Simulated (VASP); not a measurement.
# SiTe2 (P-3m1) in VASP: notebook, part 2 of 2

VASP 6.6.1. The steps go on from the part before.

### Step 3. Single point, r2SCAN

This run uses another cell than the first one, of 30.70 Å³/atom.

Contents of POSCAR:

```
SiTe2
1.0
    3.8504819194      0.0000000000      0.0000000000
   -1.9252409597      3.3346155984      0.0000000000
    0.0000000000      0.0000000000      7.1722425514
Si Te
1 2
Direct
    0.0000000000      0.0000000000      0.0000000000
    0.3333333333      0.6666666667      0.7734080000
    0.6666666667      0.3333333333      0.2265920000
```

Contents of INCAR.step1:

```
PREC     = Accurate       # precision mode
ENCUT    = 550            # plane-wave cutoff, eV
ISMEAR   = -1             # smearing method
SIGMA    = 0.05           # smearing width, eV
LREAL    = False          # projectors in reciprocal space
LASPH    = True           # aspherical terms in the spheres
NELM     = 120            # most SCF steps
NBANDS   = 15             # bands
GGA      = PE             # functional
ALGO     = Normal         # electronic algorithm
EDIFF    = 1E-5           # SCF threshold, eV
LWAVE    = True           # write WAVECAR
LCHARG   = False          # write CHGCAR
GGA_COMPAT= False
```

Contents of INCAR.step2:

```
PREC     = Accurate       # precision mode
ENCUT    = 550            # plane-wave cutoff, eV
EDIFF    = 1E-6           # SCF threshold, eV
ISMEAR   = -1             # smearing method
SIGMA    = 0.05           # smearing width, eV
LREAL    = False          # projectors in reciprocal space
LASPH    = True           # aspherical terms in the spheres
NELM     = 120            # most SCF steps
ALGO     = Normal         # electronic algorithm
ISIF     = 2              # what is computed and relaxed
LWAVE    = False          # write WAVECAR
LCHARG   = False          # write CHGCAR
METAGGA  = R2SCAN         # meta-GGA
LMIXTAU  = True         
NBANDS   = 15             # bands
ISTART   = 1            
GGA_COMPAT= False
```

Contents of KPOINTS:

```
Automatic mesh
0
Gamma
  5 5 3
```

Potentials or basis: VASP PAW PBE potentials, release 64 (Si, Te).

Launch:

```sh
> cat potpaw_PBE.64/Si/POTCAR potpaw_PBE.64/Te/POTCAR > POTCAR
> cp INCAR.step1 INCAR
> mpirun -np 1 vasp_std > vasp.out
> cp INCAR.step2 INCAR
> mpirun -np 1 vasp_std > vasp.out
```

OUTCAR:

```text
PREC = Accurate
   ENCUT = 550
   EDIFF = 1E-6
   ISMEAR = -1
   LREAL = False
   LASPH = True
   NELM = 120
   ISIF = 2
   METAGGA = R2SCAN
   ISTART = 1

 ion  position               nearest neighbor table
   1  0.000  0.000  0.000-   2 2.75   3 2.75   3 2.75   2 2.75   3 2.75   2 2.75
   2  0.333  0.667  0.773-   1 2.75   1 2.75   1 2.75
   3  0.667  0.333  0.227-   1 2.75   1 2.75   1 2.75

  LATTYP: Found a hexagonal cell.
 ALAT       =     3.8504819194
 C/A-ratio  =     1.8626869835

  Lattice vectors:

 A1 = (   3.8504819194,   0.0000000000,   0.0000000000)
 A2 = (  -1.9252409597,   3.3346155984,   0.0000000000)
 A3 = (   0.0000000000,   0.0000000000,   7.1722425514)

Analysis of symmetry for initial positions (statically):
=====================================================================
 Subroutine PRICEL returns:
 Original cell was already a primitive cell.

 Routine SETGRP: Setting up the symmetry group for a
 hexagonal supercell.

 Subroutine GETGRP returns: Found 12 space group operations
 (whereof 12 operations were pure point group operations)
 out of a pool of 24 trial point group operations.

The static configuration has the point symmetry D_3d.

Analysis of symmetry for dynamics (positions and initial velocities):
=====================================================================
 Subroutine PRICEL returns:
 Original cell was already a primitive cell.

 Routine SETGRP: Setting up the symmetry group for a
 hexagonal supercell.

 Subroutine GETGRP returns: Found 12 space group operations
 (whereof 12 operations were pure point group operations)
 out of a pool of 24 trial point group operations.

The dynamic configuration has the point symmetry D_3d.

 Subroutine INISYM returns: Found 12 space group operations
 (whereof 12 operations are pure point group operations),
 and found     1 'primitive' translations

----------------------------------------------------------------------------------------

                                     Primitive cell
[... 111 lines left out ...]
 non-spin polarized calculation
  energy-cutoff  :      550.00
  volume of cell :       92.09
 maximum number of plane-waves:      2733
 NGX is ok and might be reduce to    30
   NGX = 15   NGY = 15   NGZ = 27

 number of electron      16.0000000 magnetization

 Free energy of the ion-electron system (eV)
  ---------------------------------------------------
  ext. energy  EPLUGINS =         0.00000000
  ---------------------------------------------------
  free energy    TOTEN  =       -59.40766849 eV

  energy without entropy =      -59.38265655  energy(sigma->0) =      -59.39516252

 E-fermi :   4.9215     XC(G=0):  -9.2532

 val. band max:        4.9024371174   @ k =   0.2000  -0.0000   0.3333
 cond. band min:       4.9498240533   @ k =   0.0000   0.2000   0.3333
 fundamental gap:      0.0473869359
 Fermi energy:         4.9215021324

 k-point     1 :       0.0000    0.0000    0.0000
  band No.  band energies     occupation
      1      -8.7650      2.00000
      2      -6.7975      2.00000
      3      -1.5200      2.00000
      4       3.8983      2.00000
      5       4.2367      2.00000
      6       4.2367      2.00000
      7       4.8069      1.81635
      8       4.8069      1.81634
      9       6.0330      0.00000
     10       8.3322      0.00000
     11       8.3388      0.00000
     12       8.3388      0.00000
     13      10.3470      0.00000
     14      12.0405      0.00000
[... 185 lines left out ...]
      2      -5.9925      2.00000
      3      -3.1893      2.00000
      4      -0.1099      2.00000
      5       0.7260      2.00000
      6       1.5248      2.00000
      7       3.4935      2.00000
      8       3.8201      2.00000
      9       5.8277      0.00000
     10       8.6217      0.00000
     11       8.8552      0.00000
     12      10.1922      0.00000
     13      10.4401      0.00000
     14      12.5147      0.00000
     15      14.1161      0.00000

------------------------ aborting loop because EDIFF is reached ----------------------------------------

  FORCE on cell =-STRESS in cart. coord.  units (eV):
  Direction    XX          YY          ZZ          XY          YZ          ZX
  --------------------------------------------------------------------------------------
  -------------------------------------------------------------------------------------
  Total       -1.2237334     -1.2237337     -0.7011309      0.0000000      0.0000000      0.0000000
  in kB      -21.2902891    -21.2902947    -12.1981468      0.0000000      0.0000000      0.0000000
  external PRESSURE =     -18.2595769 kB  Pullay stress =       0.0000000 kB

 VOLUME and BASIS-vectors are now :
 -----------------------------------------------------------------------------
  energy-cutoff  :      550.00
  volume of cell :       92.09
      direct lattice vectors                 reciprocal lattice vectors
     3.850481919  0.000000000  0.000000000     0.259707751  0.149942320  0.000000000
    -1.925240960  3.334615598  0.000000000     0.000000000  0.299884641  0.000000000
     0.000000000  0.000000000  7.172242551     0.000000000  0.000000000  0.139426406

 POSITION                                       TOTAL-FORCE (eV/Angst)
 -----------------------------------------------------------------------------------
      0.00000      0.00000      0.00000        -0.000000      0.000000      0.000000
     -0.00000      2.22308      5.54707        -0.000000      0.000000      0.148422
      1.92524      1.11154      1.62517         0.000000     -0.000000     -0.148422
 -----------------------------------------------------------------------------------
    total drift:                                0.000000     -0.000000     -0.000000

  FREE ENERGIE OF THE ION-ELECTRON SYSTEM (eV)
  ---------------------------------------------------
  free  energy   TOTEN  =       -59.4076684919 eV

  energy  without entropy=      -59.3826565453  energy(sigma->0) =      -59.39516252
```

OUTCAR.step1:

```text
PREC = Accurate
   ENCUT = 550
   ISMEAR = -1
   LREAL = False
   LASPH = True
   NELM = 120
[... 425 lines left out ...]
      0.00000      0.00000      0.00000         0.000000      0.000000     -0.000000
     -0.00000      2.22308      5.54707         0.000000      0.000000      0.004529
      1.92524      1.11154      1.62517        -0.000000     -0.000000     -0.004529
 -----------------------------------------------------------------------------------
    total drift:                                0.000000     -0.000000     -0.000000

  FREE ENERGIE OF THE ION-ELECTRON SYSTEM (eV)
  ---------------------------------------------------
  free  energy   TOTEN  =       -11.5538804212 eV

  energy  without entropy=      -11.5315061014  energy(sigma->0) =      -11.54269326
```

OSZICAR.step1:

```text
N       E                     dE             d eps       ncg     rms          rms(c)
DAV:   1     0.544139510749E+02    0.54414E+02   -0.57657E+03   360   0.864E+02
DAV:   2    -0.817609571024E+01   -0.62590E+02   -0.57513E+02   489   0.128E+02
DAV:   3    -0.115534163081E+02   -0.33773E+01   -0.33450E+01   465   0.320E+01
DAV:   4    -0.116214267597E+02   -0.68010E-01   -0.67999E-01   523   0.521E+00
DAV:   5    -0.116218374284E+02   -0.41067E-03   -0.41062E-03   522   0.394E-01    0.830E+00
DAV:   6    -0.115638058659E+02    0.58032E-01   -0.53364E-02   430   0.165E+00    0.456E+00
DAV:   7    -0.115535663927E+02    0.10239E-01   -0.34492E-02   486   0.113E+00    0.718E-01
DAV:   8    -0.115537352267E+02   -0.16883E-03   -0.44732E-03   402   0.429E-01    0.269E-01
DAV:   9    -0.115538443954E+02   -0.10917E-03   -0.46963E-04   479   0.129E-01    0.129E-01
DAV:  10    -0.115538814292E+02   -0.37034E-04   -0.11315E-04   416   0.594E-02    0.204E-02
DAV:  11    -0.115538804212E+02    0.10081E-05   -0.11159E-05   411   0.228E-02
   1 F= -.11553880E+02 E0= -.11542693E+02  d E =-.223743E-01
```

Wall time 68 s (1 thread of Intel Xeon 8481C, shared host); peak memory 0.24 GiB.

Results:

```
Free energy            : -59.4077 eV
Pressure               : -1.8 GPa
Largest force          : 0.148 eV/Å
Band gap on the k mesh : zero (bands 8 and 9 overlap by 0.35 eV)
```

Forces on the atoms (eV/Å):
```
Si   0.000  0.000  0.000
Te   0.000  0.000  0.148
Te   0.000  0.000 -0.148
```

Stress tensor (GPa, compression positive):
```
-2.13  0.00  0.00
 0.00 -2.13  0.00
 0.00  0.00 -1.22
```

Caveat: the k points lie up to 0.38 Å⁻¹ apart; semilocal functionals underestimate gaps, and a narrow one can read as zero; the PAW data sets were made with another functional, which shifts forces and pressure a little; spin-orbit coupling is left out, which moves the levels of the heavy elements.

The gap in the log of VASP goes by the Fermi energy; the results here count the filled bands.